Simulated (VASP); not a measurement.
# CdBrCl (P6_3mc) in VASP: single point with revPBE

Aim: the single point of CdBrCl with revPBE.

Program: VASP 6.6.1. These are calculated values, not measurements. Logs are shortened: lines on timing, memory, paths and dates and some standing lists are left out, and cuts for length are marked.

## 1. The cell of the first run

The structure is hexagonal, space group P6_3mc (No. 186). The conventional cell has a = 3.988 Å, b = 3.988 Å, c = 14.023 Å, α = 90.00°, β = 90.00°, γ = 120.00°. Within 3.6 Å of Cd (site symmetry 3m) lie 3 Cl at 2.70 Å and 3 Br at 2.80 Å. Within 3.7 Å of Br (site symmetry 3m) lie 3 Cd at 2.80 Å. Within 3.6 Å of Cl (site symmetry 3m) lie 3 Cd at 2.70 Å.

## 2. Single point, revPBE

Contents of INCAR:

```
PREC = Accurate
ENCUT = 520
EDIFF = 1E-6
ISMEAR = 0
SIGMA = 0.01
LREAL = False
LASPH = True
NELM = 60
ALGO = Normal
ISIF = 2
LWAVE = False
LCHARG = False
GGA = RE
NBANDS = 35
```

Contents of KPOINTS:

```
Automatic mesh
0
Gamma
  7 7 2
```

Contents of POSCAR:

```
CdBrCl
1.0
    3.9881004323      0.0000000030      0.0000000000
   -1.9940502187      3.4537962857      0.0000000000
    0.0000000000      0.0000000000     14.0232088341
Cd Br Cl
2 2 2
Direct
    0.6666666667      0.3333333333      0.8706171474
    0.3333333333      0.6666666667      0.3706171474
    0.6666666667      0.3333333333      0.4841375671
    0.3333333333      0.6666666667     -0.0158624329
    0.0000000000      0.0000000000      0.7702452855
    0.0000000000      0.0000000000      0.2702452855
```

Potentials or basis: VASP PAW PBE potentials, release 64 (Cd, Br, Cl).

On the command line:

```console
cat potpaw_PBE.64/Cd/POTCAR potpaw_PBE.64/Br/POTCAR potpaw_PBE.64/Cl/POTCAR > POTCAR
mpirun -np 1 vasp_std > vasp.out
```

OUTCAR:

```text
PREC = Accurate
   ENCUT = 520
   EDIFF = 1E-6
   ISMEAR = 0
   LREAL = False
   LASPH = True
   NELM = 60
   ISIF = 2
   GGA = RE

 ion  position               nearest neighbor table
   1  0.667  0.333  0.871-   5 2.70   5 2.70   5 2.70   4 2.80   4 2.80   4 2.80
   2  0.333  0.667  0.371-   6 2.70   6 2.70   6 2.70   3 2.80   3 2.80   3 2.80
   3  0.667  0.333  0.484-   2 2.80   2 2.80   2 2.80
   4  0.333  0.667  0.984-   1 2.80   1 2.80   1 2.80
   5  0.000  0.000  0.770-   1 2.70   1 2.70   1 2.70
   6  0.000  0.000  0.270-   2 2.70   2 2.70   2 2.70

  LATTYP: Found a hexagonal cell.
 ALAT       =     3.9881004323
 C/A-ratio  =     3.5162627101

  Lattice vectors:

 A1 = (   3.9881004323,   0.0000000030,   0.0000000000)
 A2 = (  -1.9940502187,   3.4537962857,   0.0000000000)
 A3 = (   0.0000000000,   0.0000000000,  14.0232088341)

Analysis of symmetry for initial positions (statically):
=====================================================================
 Subroutine PRICEL returns:
 Original cell was already a primitive cell.

 Routine SETGRP: Setting up the symmetry group for a
 hexagonal supercell.

 Subroutine GETGRP returns: Found 12 space group operations
 (whereof  6 operations were pure point group operations)
 out of a pool of 24 trial point group operations.

The static configuration has the point symmetry C_3v.
 The point group associated with its full space group is C_6v.

Analysis of symmetry for dynamics (positions and initial velocities):
=====================================================================
 Subroutine PRICEL returns:
 Original cell was already a primitive cell.

 Routine SETGRP: Setting up the symmetry group for a
 hexagonal supercell.

 Subroutine GETGRP returns: Found 12 space group operations
 (whereof  6 operations were pure point group operations)
 out of a pool of 24 trial point group operations.

The dynamic configuration has the point symmetry C_3v.
 The point group associated with its full space group is C_6v.

 Subroutine INISYM returns: Found 12 space group operations
 (whereof  6 operations are pure point group operations),
 and found     1 'primitive' translations

----------------------------------------------------------------------------------------

                                     Primitive cell

  volume of cell :     193.1569

  direct lattice vectors                    reciprocal lattice vectors
     3.988100432  0.000000003  0.000000000     0.250745942  0.144768237  0.000000000
    -1.994050219  3.453796286  0.000000000    -0.000000000  0.289536474  0.000000000
     0.000000000  0.000000000 14.023208834     0.000000000  0.000000000  0.071310355

  length of vectors
     3.988100432  3.988100432 14.023208834     0.289536474  0.289536474  0.071310355

  position of ions in fractional coordinates (direct lattice)
     0.666666667  0.333333333  0.870617147
     0.333333333  0.666666667  0.370617147
     0.666666667  0.333333333  0.484137567
     0.333333333  0.666666667  0.984137567
     0.000000000  0.000000000  0.770245286
     0.000000000  0.000000000  0.270245286

  ion indices of the primitive-cell ions
   primitive index   ion index
                 1           1
                 2           2
                 3           3
                 4           4
                 5           5
                 6           6

----------------------------------------------------------------------------------------

 KPOINTS: Automatic mesh

Automatic generation of k-mesh.
 Grid dimensions read from file:
 generate k-points for:    7    7    2

 Generating k-lattice:

  Cartesian coordinates                     Fractional coordinates (reciprocal lattice)
     0.035820849  0.020681177  0.000000000     0.142857143  0.000000000  0.000000000
    -0.000000000  0.041362353  0.000000000     0.000000000  0.142857143  0.000000000
     0.000000000  0.000000000  0.035655177     0.000000000  0.000000000  0.500000000

  Length of vectors
     0.041362353  0.041362353  0.035655177

  Shift w.r.t. Gamma in fractional coordinates (k-lattice)
     0.000000000  0.000000000  0.000000000

 Subroutine IBZKPT returns following result:
 ===========================================

 Found     16 irreducible k-points:

 Following reciprocal coordinates:
            Coordinates               Weight
  0.000000  0.000000  0.000000      1.000000
  0.142857  0.000000  0.000000      6.000000
  0.285714  0.000000  0.000000      6.000000
  0.428571  0.000000  0.000000      6.000000
  0.142857  0.142857  0.000000      6.000000
  0.285714  0.142857  0.000000     12.000000
[... 8 lines left out ...]
  0.428571  0.142857  0.500000      6.000000
  0.285714  0.285714  0.500000      6.000000
   k-points           NKPTS =     16   k-points in BZ     NKDIM =     16   number of bands    NBANDS=     35
   number of dos      NEDOS =    301   number of ions     NIONS =      6
   total plane-waves  NPLWV =  97200
   dimension x,y,z NGX =    30 NGY =   30 NGZ =  108
   dimension x,y,z NGXF=    60 NGYF=   60 NGZF=  216
   ions per type =               2   2   2
   NGX,Y,Z   is equivalent  to a cutoff of  12.51, 12.51, 12.80 a.u.
   NGXF,Y,Z  is equivalent  to a cutoff of  25.01, 25.01, 25.61 a.u.
 SYSTEM =  unknown system
   PREC   = accura    normal or accurate (medium, high low for compatibility)
   ISTART =      0    job   : 0-new  1-cont  2-samecut
   ICHARG =      2    charge: 1-file 2-atom 10-const
   ISPIN  =      1    spin polarized calculation?
   LNONCOLLINEAR =      F non collinear calculations
   LSORBIT =      F    spin-orbit coupling
   LASPH  =      T    aspherical Exc in radial PAW
   ENCUT  =  520.0 eV  38.22 Ry    6.18 a.u.   7.42  7.42 26.07*2*pi/ulx,y,z
   NELM   =     60;   NELMIN=  2; NELMDL= -5     # of ELM steps
   EDIFF  = 0.1E-05   stopping-criterion for ELM
   LREAL  =      F    real-space projection
   EDIFFG = 0.1E-04   stopping-criterion for IOM
   NSW    =      0    number of steps for IOM
   IBRION =     -1    ionic relax: 0-MD 1-quasi-New 2-CG
   NFREE  =      0    steps in history (QN), initial steepest desc. (CG)
   ISIF   =      2    stress and relaxation
   ISYM   =      2    0-nonsym 1-usesym 2-fastsym
   POTIM  = 0.5000    time-step for ionic-motion
   TEBEG  =    0.0;   TEEND  =   0.0 temperature during run
   PSTRESS=    0.0 pullay stress
   NELECT =      52.0000    total number of electrons
   NUPDOWN=      -1.0000    fix difference up-down
   EMIN   =  10.00;   EMAX   =-10.00  energy-range for DOS
   EFERMI =   0.00;   METHOD = LEGACY
   ISMEAR =     0;   SIGMA  =   0.01  broadening in eV -4-tet -1-fermi 0-gaus
   EFERMI_NEDOS =   21; number of points for ismear=-14 and -15
   IALGO  =     38    algorithm
   IMIX   =      4    mixing-type and parameters
     AMIX     =   0.40;   BMIX     =  1.00
     AMIX_MAG =   1.60;   BMIX_MAG =  1.00
  volume/ion in A,a.u.               =      32.19       217.25
  Fermi-wavevector in a.u.,A,eV,Ry     =   1.057075  1.997582 15.203258  1.117408
  Thomas-Fermi vector in A             =   2.192335
   LORBIT       =      0    0 simple, 1 ext, 2 COOP (PROOUT), +10 PAW based schemes
   GGA     = RE    functional components
   LHFCALC =     F    Hartree Fock is set to
   AEXX    =    0.0000 exact exchange contribution
   IVDW    =     0    specifies the selected vdW correction
   LEPSILON=     F    determine dielectric tensor
   LRPA    =     F    only Hartree local field effects (RPA)
 non-spin polarized calculation
 Gauss-broadening in eV      SIGMA  =   0.01
  energy-cutoff  :      520.00
  volume of cell :      193.16
 maximum number of plane-waves:      5250
 NGX is ok and might be reduce to    30
   NGX = 15   NGY = 15   NGZ = 53

 number of electron      51.9999987 magnetization

 Free energy of the ion-electron system (eV)
  ---------------------------------------------------
  ext. energy  EPLUGINS =         0.00000000
  ---------------------------------------------------
  free energy    TOTEN  =       -12.90906148 eV

  energy without entropy =      -12.90906148  energy(sigma->0) =      -12.90906148

 E-fermi :  -1.1755     XC(G=0):  -7.5562

 val. band max:       -1.2785066867   @ k =   0.0000   0.0000   0.0000
 cond. band min:       1.9122173698   @ k =   0.0000   0.0000   0.0000
 fundamental gap:      3.1907240565
 Fermi energy:        -1.1755040102

 k-point     1 :       0.0000    0.0000    0.0000
  band No.  band energies     occupation
      1     -14.9748      2.00000
      2     -14.9582      2.00000
      3     -14.4125      2.00000
      4     -14.3911      2.00000
      5      -8.0999      2.00000
      6      -8.0999      2.00000
[... 27 lines left out ...]
     34       7.2550      0.00000
     35       7.3461      0.00000

 k-point     2 :       0.1429    0.0000    0.0000
  band No.  band energies     occupation
      1     -14.9147      2.00000
      2     -14.9004      2.00000
      3     -14.3923      2.00000
      4     -14.3743      2.00000
      5      -8.0722      2.00000
      6      -8.0720      2.00000
[... 27 lines left out ...]
     34       7.4892      0.00000
     35       7.5183      0.00000

 k-point     3 :       0.2857    0.0000    0.0000
  band No.  band energies     occupation
      1     -14.7828      2.00000
      2     -14.7750      2.00000
      3     -14.3352      2.00000
      4     -14.3261      2.00000
      5      -8.0312      2.00000
      6      -8.0308      2.00000
[... 27 lines left out ...]
     34       7.8030      0.00000
     35       7.9148      0.00000

 k-point     4 :       0.4286    0.0000    0.0000
  band No.  band energies     occupation
      1     -14.6860      2.00000
      2     -14.6845      2.00000
      3     -14.2713      2.00000
      4     -14.2698      2.00000
      5      -8.0231      2.00000
      6      -8.0226      2.00000
[... 27 lines left out ...]
     34       7.7404      0.00000
     35       7.7653      0.00000

 k-point     5 :       0.1429    0.1429    0.0000
  band No.  band energies     occupation
      1     -14.8189      2.00000
      2     -14.8091      2.00000
      3     -14.3529      2.00000
      4     -14.3412      2.00000
      5      -8.0366      2.00000
      6      -8.0361      2.00000
[... 334 lines left out ...]
 k-point    14 :       0.2857    0.1429    0.5000
  band No.  band energies     occupation
      1     -14.7066      2.00000
      2     -14.7066      2.00000
      3     -14.2846      2.00000
      4     -14.2846      2.00000
      5      -8.0023      2.00000
      6      -8.0023      2.00000
[... 27 lines left out ...]
     34       7.4434      0.00000
     35       8.0810      0.00000

 k-point    15 :       0.4286    0.1429    0.5000
  band No.  band energies     occupation
      1     -14.6644      2.00000
      2     -14.6644      2.00000
      3     -14.2481      2.00000
      4     -14.2481      2.00000
      5      -7.9887      2.00000
      6      -7.9887      2.00000
[... 27 lines left out ...]
     34       7.5624      0.00000
     35       7.9414      0.00000

 k-point    16 :       0.2857    0.2857    0.5000
  band No.  band energies     occupation
      1     -14.6572      2.00000
      2     -14.6572      2.00000
      3     -14.2363      2.00000
      4     -14.2363      2.00000
      5      -7.9344      2.00000
      6      -7.9344      2.00000
[... 27 lines left out ...]
     34       7.7476      0.00000
     35       8.2646      0.00000

------------------------ aborting loop because EDIFF is reached ----------------------------------------

  FORCE on cell =-STRESS in cart. coord.  units (eV):
  Direction    XX          YY          ZZ          XY          YZ          ZX
  --------------------------------------------------------------------------------------
  -------------------------------------------------------------------------------------
  Total        1.8102938      1.8102938      1.3932064      0.0000000      0.0000000      0.0000000
  in kB       15.0158331     15.0158331     11.5562211      0.0000000      0.0000000      0.0000000
  external PRESSURE =      13.8626291 kB  Pullay stress =       0.0000000 kB

 VOLUME and BASIS-vectors are now :
 -----------------------------------------------------------------------------
  energy-cutoff  :      520.00
  volume of cell :      193.16
      direct lattice vectors                 reciprocal lattice vectors
     3.988100432  0.000000003  0.000000000     0.250745942  0.144768237  0.000000000
    -1.994050219  3.453796286  0.000000000    -0.000000000  0.289536474  0.000000000
     0.000000000  0.000000000 14.023208834     0.000000000  0.000000000  0.071310355

 POSITION                                       TOTAL-FORCE (eV/Angst)
 -----------------------------------------------------------------------------------
      1.99405      1.15127     12.20885        -0.000000      0.000000     -0.003704
     -0.00000      2.30253      5.19724         0.000000     -0.000000     -0.003704
      1.99405      1.15127      6.78916         0.000000     -0.000000      0.163920
     -0.00000      2.30253     13.80077        -0.000000      0.000000      0.163920
      0.00000      0.00000     10.80131        -0.000000      0.000000     -0.160215
      0.00000      0.00000      3.78971        -0.000000     -0.000000     -0.160215
 -----------------------------------------------------------------------------------
    total drift:                                0.000000     -0.000000      0.000303

  FREE ENERGIE OF THE ION-ELECTRON SYSTEM (eV)
  ---------------------------------------------------
  free  energy   TOTEN  =       -12.9090614753 eV

  energy  without entropy=      -12.9090614753  energy(sigma->0) =      -12.90906148
```

It took 2.4 min on 1 thread of Intel Xeon Platinum 8488C (Sapphire Rapids), shared host; peak memory 0.35 GiB.

What came out:

```yaml
Free_energy: -12.9091 eV
Pressure: 1.4 GPa
Largest_force: 0.164 eV/Å
Band_gap_on_the_k_mesh: 3.19 eV, direct
```

Forces on the atoms (eV/Å):
```
Cd   0.000  0.000 -0.004
Cd   0.000  0.000 -0.004
Br   0.000  0.000  0.164
Br   0.000  0.000  0.164
Cl   0.000  0.000 -0.160
Cl   0.000  0.000 -0.160
```

Levels at points of the mesh, in eV from the valence-band top:
```
           k point  band 23  band 24  band 25  band 26  band 27  band 28  band 29  band 30
(0.00, 0.00, 0.00)    -0.01    -0.01     0.00     0.00     3.19     3.73     5.70     5.84
(0.00, 0.00, 0.50)     0.00     0.00     0.00     0.00     3.45     3.45     5.78     5.78
```

Caveat: the PAW data sets were made with another functional, which shifts forces and pressure a little; this functional lacks dispersion, which binds the layers, so the pressure and a relaxed spacing across them are unreliable. A hybrid or GW would open this gap; revPBE tends to underestimate it.
